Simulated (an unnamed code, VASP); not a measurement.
## Cross-check of BaF2 (Frankdicksonite) between VASP and the unnamed code

Aim: how closely do two programs agree when they are given the same cell, functional and k mesh? The cell is a member of a volume series, scaled by 0.985 from a relaxed one, so a pressure remains. Other levels of theory on this material are compared in a session of their own.

Calculated with the unnamed code; plane waves, with VASP 6.6.1 beside it; single point at r2SCAN.

## Step 1: The starting structure

The structure is cubic, space group Fm-3m (No. 225). Conventional cell: a = 6.196 Å, b = 6.196 Å, c = 6.196 Å, α = 90.00°, β = 90.00°, γ = 90.00°. Nearest to Ba lie 8 F at 2.68 Å. Nearest to F lie 4 Ba at 2.68 Å. Farther neighbours and most contacts between anions are not listed.

Coordinates:

```
Ba F
1.0
     0.00000    3.09821    3.09821
     3.09821    0.00000    3.09821
     3.09821    3.09821    0.00000
Ba F
1 2
Direct
  0.00000 0.00000 0.00000
  0.75000 0.75000 0.75000
  0.25000 0.25000 0.25000
```

## Step 2: VASP: single point, r2SCAN, volume scaled by 0.985

With cell and atoms fixed, the geometry can't cause a difference; cores, projectors, grids and the points listed under the comparison can.

Lines of VASP's logs that name or quote its potential files are left out.

The input asks for a relaxation, which ended at its first step since no free force or stress exceeded the threshold; so it serves as a single point.

Contents of INCAR:

```
SYSTEM = BaF2
PREC = Accurate
ENCUT = 560
EDIFF = 1E-06
NELM = 100
ISMEAR = 0
SIGMA = 0.03
LREAL = .FALSE.
ALGO = Normal
METAGGA = R2SCAN
LASPH = .TRUE.
NBANDS = 18
LORBIT = 11
LWAVE = .FALSE.
LCHARG = .FALSE.
KPAR = 4
IBRION = 2
NSW = 30
ISIF = 4
EDIFFG = -0.01
```

Contents of POSCAR:

```
BaF2
1.0
    0.0000000000      3.0982103288      3.0982103288
    3.0982103288      0.0000000000      3.0982103288
    3.0982103288      3.0982103288      0.0000000000
Ba F
1 2
Direct
    0.0000000000      0.0000000000      0.0000000000
    0.7500000000      0.7500000000      0.7500000000
    0.2500000000      0.2500000000      0.2500000000
```

Contents of KPOINTS:

```
Automatic mesh
0
Gamma
6 6 6
0 0 0
```

Potentials, in the order of the species: Ba_sv and F (PBE family, release 64).

The run is started by

```bash
mpirun -np 4 vasp_std
```

Numbers of over 12 decimals in the logs are rounded to 6 here.

The program printed:

```text
[banner, memory and clock lines left out]
running    4 mpi-ranks, on    1 nodes
 distrk:  each k-point on    1 cores,    4 groups
 distr:  one band on    1 cores,    1 groups

 POSCAR found type information on POSCAR BaF
 POSCAR found :  2 types and       3 ions
|                                                                             |
|               ----> ADVICE to this user running VASP <----                  |
|                                                                             |
|     You enforced a specific xc type in the INCAR file but a different       |
|     [... a line on the potential file left out ...]
|     I HOPE YOU KNOW WHAT YOU ARE DOING!                                     |
|                                                                             |

 LDA part: xc-table for (None), standard interpolation
 POSCAR, INCAR and KPOINTS ok, starting setup
 FFT: planning ... GRIDC
 FFT: planning ... GRID_SOFT
 FFT: planning ... GRID
 WAVECAR not read
 entering main loop
       N       E                     dE             d eps       ncg     rms          rms(c)
DAV:   1     0.127276600499E+03    0.12728E+03   -0.13879E+04   576   0.135E+03
DAV:   2    -0.469000453570E+02   -0.17418E+03   -0.16843E+03   746   0.293E+02
DAV:   3    -0.541148516268E+02   -0.72148E+01   -0.71951E+01   700   0.614E+01
DAV:   4    -0.542038988661E+02   -0.89047E-01   -0.88963E-01   762   0.646E+00
DAV:   5    -0.542060780242E+02   -0.21792E-02   -0.21789E-02   726   0.704E-01    0.788E+00
DAV:   6    -0.449958932430E+02    0.92102E+01   -0.36405E+00   720   0.176E+01    0.332E+00
DAV:   7    -0.450463872483E+02   -0.50494E-01   -0.13262E+00   652   0.855E+00    0.251E+00
DAV:   8    -0.453025575285E+02   -0.25617E+00   -0.18693E+00   594   0.107E+01    0.355E+00
DAV:   9    -0.450706946628E+02    0.23186E+00   -0.72293E-01   598   0.627E+00    0.696E-01
DAV:  10    -0.450621038273E+02    0.85908E-02   -0.93193E-02   664   0.226E+00    0.269E-01
DAV:  11    -0.450621892751E+02   -0.85448E-04   -0.38120E-03   610   0.458E-01    0.147E-01
DAV:  12    -0.450621639224E+02    0.25353E-04   -0.39949E-04   622   0.177E-01    0.733E-02
DAV:  13    -0.450621025085E+02    0.61414E-04   -0.39110E-04   676   0.144E-01    0.175E-02
DAV:  14    -0.450621018288E+02    0.67967E-06   -0.95438E-06   624   0.247E-02
   1 F= -.45062102E+02 E0= -.45062102E+02  d E =-.450621E+02
 curvature:   0.00 expect dE= 0.000E+00 dE for cont linesearch  0.000E+00
 trial: gam= 0.00000 g(F)=  0.950E-48 g(S)=  0.140E-33 ort = 0.000E+00 (trialstep = 0.100E+01)
 search vector abs. value=  0.100E-09
 reached required accuracy - stopping structural energy minimisation
```

Hardware: 4 MPI ranks of AMD EPYC 7R43 (Zen 3), shared host.

Parts of OUTCAR (step 2):

```text
ion  position               nearest neighbor table
   1  0.000  0.000  0.000-   2 2.68   2 2.68   2 2.68   3 2.68   3 2.68   3 2.68   3 2.68   2 2.68

  LATTYP: Found a face centered cubic cell.
 ALAT       =     6.1964206576

 Subroutine GETGRP returns: Found 48 space group operations
 (whereof 48 operations were pure point group operations)

The static configuration has the point symmetry O_h .

 Found     16 irreducible k-points:

   k-points           NKPTS =     16   k-points in BZ     NKDIM =     16   number of bands    NBANDS=     18

   dimension x,y,z NGX =    36 NGY =   36 NGZ =   36
   dimension x,y,z NGXF=    72 NGYF=   72 NGZF=   72

   ENCUT  =  560.0 eV  41.16 Ry    6.42 a.u.   8.45  8.45  8.45*2*pi/ulx,y,z

   NELECT =      24.0000    total number of electrons

 k-points in reciprocal lattice and weights: Automatic mesh
   0.00000000  0.00000000  0.00000000       0.005
   0.16666667  0.00000000  0.00000000       0.037
   0.33333333  0.00000000  0.00000000       0.037
   0.50000000  0.00000000  0.00000000       0.019
   0.16666667  0.16666667  0.00000000       0.028
   0.33333333  0.16666667  0.00000000       0.111
   0.50000000  0.16666667  0.00000000       0.111
  -0.33333333  0.16666667  0.00000000       0.111
  -0.16666667  0.16666667  0.00000000       0.056
[...]
-0.33333333  0.33333333  0.16666667       0.111
  -0.33333333  0.50000000  0.16666667       0.056

 average (electrostatic) potential at core
       1 -42.1849       2 -81.9256       3 -81.9256

 E-fermi :  -2.4035

 k-point     1 :       0.0000    0.0000    0.0000
  band No.  band energies     occupation
    ...
      8      -4.0675      2.00000
      9      -4.0675      2.00000
     10      -2.6668      2.00000
     11      -2.6668      2.00000
     12      -2.6668      2.00000
     13       4.7536      0.00000
     14       7.3221      0.00000
     15       7.3221      0.00000
     16       9.6953      0.00000
     17       9.6953      0.00000
    ...

 k-point     2 :       0.1667    0.0000    0.0000
  band No.  band energies     occupation
    ...
      8      -3.9560      2.00000
      9      -3.7883      2.00000
     10      -2.8411      2.00000
     11      -2.7007      2.00000
     12      -2.7007      2.00000
     13       5.3368      0.00000
     14       7.2945      0.00000
     15       7.2945      0.00000
     16       9.3697      0.00000
     17       9.7222      0.00000
    ...

 k-point     3 :       0.3333    0.0000    0.0000
  band No.  band energies     occupation
    ...
      8      -3.7525      2.00000
      9      -3.2354      2.00000
     10      -3.1101      2.00000
     11      -2.7443      2.00000
     12      -2.7443      2.00000
     13       6.4392      0.00000
     14       7.2701      0.00000
     15       7.2701      0.00000
     16       8.5848      0.00000
     17       9.8160      0.00000
    ...

  Total        0.3791697      0.3791697      0.3791697     -0.0000000     -0.0000000      0.0000000
  in kB       10.2136635     10.2136635     10.2136635     -0.0000000     -0.0000000      0.0000000
  external PRESSURE =      10.2136635 kB  Pullay stress =       0.0000000 kB

  energy-cutoff  :      560.00
  volume of cell :       59.48
      direct lattice vectors                 reciprocal lattice vectors
     0.000000000  3.098210329  3.098210329    -0.161383491  0.161383491  0.161383491
     3.098210329  0.000000000  3.098210329     0.161383491 -0.161383491  0.161383491
     3.098210329  3.098210329  0.000000000     0.161383491  0.161383491 -0.161383491

 POSITION                                       TOTAL-FORCE (eV/Angst)
 -----------------------------------------------------------------------------------
      0.00000      0.00000      0.00000        -0.000000      0.000000     -0.000000
      4.64732      4.64732      4.64732        -0.000000     -0.000000      0.000000
      1.54911      1.54911      1.54911         0.000000      0.000000      0.000000
 -----------------------------------------------------------------------------------
    total drift:                                0.000000      0.000000      0.000000

  FREE ENERGIE OF THE ION-ELECTRON SYSTEM (eV)
  ---------------------------------------------------
  free  energy   TOTEN  =       -45.0621018288 eV

  energy  without entropy=      -45.0621018288  energy(sigma->0) =      -45.06210183

 reached required accuracy - stopping structural energy minimisation

 total charge
# of ion       s       p       d       tot
------------------------------------------
    1        2.009   5.663   0.209   7.881
    2        1.735   4.391   0.000   6.125
    3        1.735   4.391   0.000   6.125
--------------------------------------------------
tot          5.479  14.445   0.209  20.132

[... 3 further parts left out ...]
```

## Step 3: unnamed code: single point, r2SCAN, volume scaled by 0.985

The unnamed code runs on its default PAW (the set named soft_2) files.

The same cell, functional, mesh and smearing now go to the unnamed code, which takes its cutoff from its data sets.

Contents of input.yaml:

```yaml
crystal:
  lattice:
    - [0.0, 3.09821033, 3.09821033]
    - [3.09821033, 0.0, 3.09821033]
    - [3.09821033, 3.09821033, 0.0]
  atoms:
    - { symbol: Ba, position: [0.0, 0.0, 0.0] }
    - { symbol: F, position: [0.75, 0.75, 0.75] }
    - { symbol: F, position: [0.25, 0.25, 0.25] }
hamiltonian:
  xc: r2scan
  pseudopotentials: { kind: paw }
kpoints:
  mp_grid: { grid: [6, 6, 6] }
scf:
  occupations: { method: gaussian, width: 0.03 }
  n_extra_bands: 4
output:
  forces: true
  stress: true
  eigenvalues: true
```

The run is started by

```bash
dft run input.yaml --threads 2 --pin off --max-ram 4608MiB --backend cpu --events-out ev --progress --plain --runs-dir out
```

The program printed:

```text
scf.n_extra_bands = 4 over 12 filled bands (N_el = 24.0): the run solves 16 bands
Engine: dft, x86_64-unknown-linux-gnu
Pseudopotentials: kind: paw
Pseudopotential: Ba, paw, valence charge 10, recommended cutoff 500 eV (meta_gga), Ba.paw
Pseudopotential: F, paw, valence charge 7, recommended cutoff 500 eV (meta_gga), F.paw
Functional definition: r2SCAN
  parameter k0 = 0.174
  parameter k1 = 0.065
  parameter a1 = 4.9479
  exchange = r2scan_x(k0 = k0, k1 = k1, a1 = a1)
  correlation = r2scan_c
Crystal: 3 atoms, lattice volume = 59.479 Å³
Basis set: ecut = 500 eV, 1459 PW (Γ), exchange–correlation on 128×128×128 points (64 copies of the dense FFT grid, shifted against one another)
Bands: 16, of which v1, the nominal top of the filled ones, is band 12 counted from 1 (11 counted from 0)
Symmetry: 48 space group operations
Space group: Fm-3m (ITA 225), of the structure as read, at distance tolerance 3.9e-5 Å
k-points: 16 of 216
Non-local potential: Ba, projectors of the file, l = 0: 3, l = 1: 2, l = 2: 2, l = 3: 2
Non-local potential: F, projectors of the file, l = 0: 2, l = 1: 2, l = 2: 1
PAW form: soft (Blöchl's): semilocal exchange-correlation on the pseudo side does not see the compensation charge
PAW frozen core: Ba, regenerated for the run's functional (the file was generated under x = pbe(κ = 0.804, μ = 0.219515), c = pbe(β = 0.066725))
PAW frozen core: F, regenerated for the run's functional (the file was generated under x = pbe(κ = 0.804, μ = 0.219515), c = pbe(β = 0.066725))
PAW one-centre angular grid: Ba, 302 points (default); XC on 160 Gauss nodes
PAW one-centre angular grid: F, 302 points (default); XC on 160 Gauss nodes
Initial density: superposition of atomic densities (neutral atoms: chi_scale 0, normalization atom), corrected by the library's trained network
Initial wavefunctions: pseudopotential atomic-orbital guess
Functional: x = r2scan, c = r2scan; τ floored in thin density (d = 2e-4 eV/Å³)
SCF iter   1: F=—  HF=-7590.636918 eV  |F-HF|=—  |Δ(HF+E_count)|=         —  Δρ=9.04e-3  dr2=5.18e-2  dr2_τ=6.28e-2  ethr=1.77e-3  ⟨swp⟩=7.8  Hψ=1795  notcnv=0
preconditioner: auto → none  [insulator: Δε(μ)=7.772 eV  Ē_g=17.904 eV  σ=0.030 eV  W_gap=1.00  n_scr=14 (ndim 8)  ℏωp=23.6 eV  f_vac=0.125  D(μ)=0.00/eV (n_scr^D=0)  ε∞_Penn≈2.7]
SCF iter   2: F=—  HF=-7590.724061 eV  |F-HF|=—  |Δ(HF+E_count)|=   8.71e-2  Δρ=6.56e-3  dr2=9.54e-3  dr2_τ=2.28e-3  ethr=2.16e-4  ⟨swp⟩=3.0  Hψ=686  notcnv=0
SCF iter   3: F=—  HF=-7590.721745 eV  |F-HF|=—  |Δ(HF+E_count)|=   2.32e-3  Δρ=1.66e-3  dr2=7.17e-4  dr2_τ=1.56e-4  ethr=3.97e-5  ⟨swp⟩=2.2  Hψ=469  notcnv=0
SCF iter   4: F=—  HF=-7590.721689 eV  |F-HF|=—  |Δ(HF+E_count)|=   5.52e-5  Δρ=3.52e-4  dr2=2.14e-5  dr2_τ=5.68e-6  ethr=2.99e-6  ⟨swp⟩=2.1  Hψ=453  notcnv=0
SCF iter   5: F=—  HF=-7590.721699 eV  |F-HF|=—  |Δ(HF+E_count)|=   9.24e-6  Δρ=2.80e-5  dr2=2.59e-7  dr2_τ=4.11e-8  ethr=8.93e-8  ⟨swp⟩=2.0  Hψ=447  notcnv=0
SCF iter   6: F=-7590.721699 eV  HF=-7590.721699 eV  |F-HF|=1.48e-9  |Δ(HF+E_count)|=   3.61e-7  Δρ=3.19e-6  dr2=3.40e-9  dr2_τ=4.58e-10  ethr=4.17e-10  ⟨swp⟩=6.4  Hψ=1455  notcnv=0
SCF 1 converged in 6 iterations: F = -7590.721699 eV  dr2 = 3.40e-9
  greatest PAW one-centre occupation: 0.949 electrons in one spin orbital (limit 2), on the Ba atom at site 0 (counted from 0), in its partial waves of l = 0
SCF converged after 6 iterations
Free energy (F): -7590.721699 eV
Harris-Foulkes:  -7590.721699 eV  (|F-HF|=1.48e-9)
Internal energy: -7590.721699 eV  (E = F + TS)
E sigma→0 (E₀):  -7590.721699 eV
Fermi energy:    6.319265 eV
--- Per-component energies (eV) ---
  E_band       = -119.634567
  E_kinetic    = 587.038697
  E_local      = -1552.246367  (includes V_loc(G=0)·N_el)
  E_nonlocal   = 201.012167
  E_hartree    = 588.514859
  E_xc         = -317.986295
  E_vxc        = -383.558378  (∫ρ·V_xc dr)
  E_paw        = -5657.269056  (= ΣΔE_a)
  E_vpaw       = -173.602997  (= ΣTr[D̂ρ^β])
  E_aug_tail   = 0.002095  (compensation charges beyond the density's cutoff)
  E_vtau       = 24.691989  (kinetic-family band-sum trace: ∫τ·v_τ [+ j·A + Jᵃ·Aᵃ] dr)
  E_ewald      = -1439.795432
  E_core_change = 0.007633  (= ΣΔE_core)
  E_smearing   = -0.000000  (= −TS)
  E_closure    = -0.000000  (closes the sum)
  Σ components = -7590.721699   (vs F -7590.721699, Δ=0.00e0)
--- Forces (eV/Å), atoms counted from 1 ---
  atom   1  Ba    -0.00000000     0.00000000    -0.00000000
  atom   2  F      0.00000000     0.00000000     0.00000000
  atom   3  F      0.00000000     0.00000000     0.00000000
  max |Σ_I F_I| component: 1.39e-17 eV/Å
--- Stress (GPa, compression-positive) ---
       -0.049356       0.000000      -0.000000
        0.000000      -0.049356       0.000000
        0.000000      -0.000000      -0.049356
  P = ⅓ Tr σ = -0.0494 GPa (-0.494 kbar)
--- Band table (eV; the first three rows and the last of 16) ---
  k-point 0: bands = [... 8 lower, 1.1589, 2.5243, 2.5243, 2.5243, 10.0356, 12.6101, 12.6101, 14.9612]
  k-point 1: bands = [... 8 lower, 1.4318, 2.3594, 2.4945, 2.4945, 10.6137, 12.5703, 12.5703, 14.6087]
  k-point 2: bands = [... 8 lower, 1.9709, 2.1064, 2.4558, 2.4558, 11.6752, 12.5427, 12.5427, 13.7215]
  k-point 15: bands = [... 8 lower, 2.2745, 2.2940, 2.3052, 2.4207, 10.5697, 12.9333, 13.3738, 14.0811]
```

It took 1.5 s on 2 threads of Intel Xeon Platinum 8488C (Sapphire Rapids), shared host; peak memory 0.48 GiB; 2.6 s of CPU time.

The run ends at a pressure of -0.05 GPa.

## Step 4: Side by side

Known differences besides the potentials themselves: VASP keeps PBE cores, the unnamed code makes them for the functional; the cutoff is 500 eV in the unnamed code and 560 eV in VASP. Total energies have different zeros and are not compared.

Both answers:

```csv
quantity,unnamed code,VASP,difference
pressure (GPa),-0.05,1.02,-1.07
pressure without the unnamed code's Pulay correction (GPa),-0.11,1.02,-1.13
gap on the k mesh (eV),7.433,7.352,+0.081
```

A gap on the mesh is an upper bound, since the band edges may lie between its points. The unnamed code's pressure holds a Pulay correction of 0.06 GPa; VASP's holds none.

## Step 5: Other set-ups

Further runs change the set-up of one program: the unnamed code's method, potentials or start, or VASP's data sets, cutoff or form of LDA. The table gives the unnamed code less VASP for each quantity, since a change that brings one quantity closer may part another.

```csv
run,pressure (GPa),gap on the k mesh (eV),pressure without the unnamed code's Pulay correction (GPa)
as above,-1.1,0.081,-1.1
cores kept as stored,-1.1,0.081,-1.1
The unnamed code's all-electron LAPW method,-1.1,0.079,
The unnamed code's larger PAW set (cutoff 1300 eV),-1.1,0.080,
norm-conserving potentials (cutoff 1250 eV),-1.2,0.10,
```

Wall times of the further runs, in the table's order: the unnamed code 1.7 s, the unnamed code 6.2 s, the unnamed code 11 s and the unnamed code 5.7 s, on 2 threads of Intel Xeon Platinum 8488C (Sapphire Rapids), shared host.

## Step 6: What came out

| Item | Value |
| --- | --- |
| difference in pressure (single point, r2SCAN, volume scaled by 0.985) | -1.1 GPa |
| difference in gap on the k mesh (single point, r2SCAN, volume scaled by 0.985) | 0.081 eV |

The difference in pressure is -1.1 GPa (single point, r2SCAN, volume scaled by 0.985), beyond the 1 GPa picked in this series as the mark of a large difference. By the marks of this series, far apart in the single point, r2SCAN, volume scaled by 0.985 pair: the difference in pressure, -1.1 GPa and the difference in gap on the k mesh, 0.081 eV. For single point, r2SCAN, volume scaled by 0.985, no further run moves any of the tabulated differences by more than a quarter of its size. 16 further runs of this series are not shown here. Such differences can come from data sets, numerical settings and the points named under the comparisons, not from the functional's error against experiment.

[Lines on the potential files, build, host, timing and source positions are cut from VASP's logs without a mark.]

[Logs are printed without paths, hosts, clocks, repeated set-up lines and the standing remarks that a program may print on its own settings, such as how far it seeks lower states.]

[Hosts, paths, dates, database ids (printed as entryN), source tags and the programs' standing remarks are cut or masked in the printed files.]
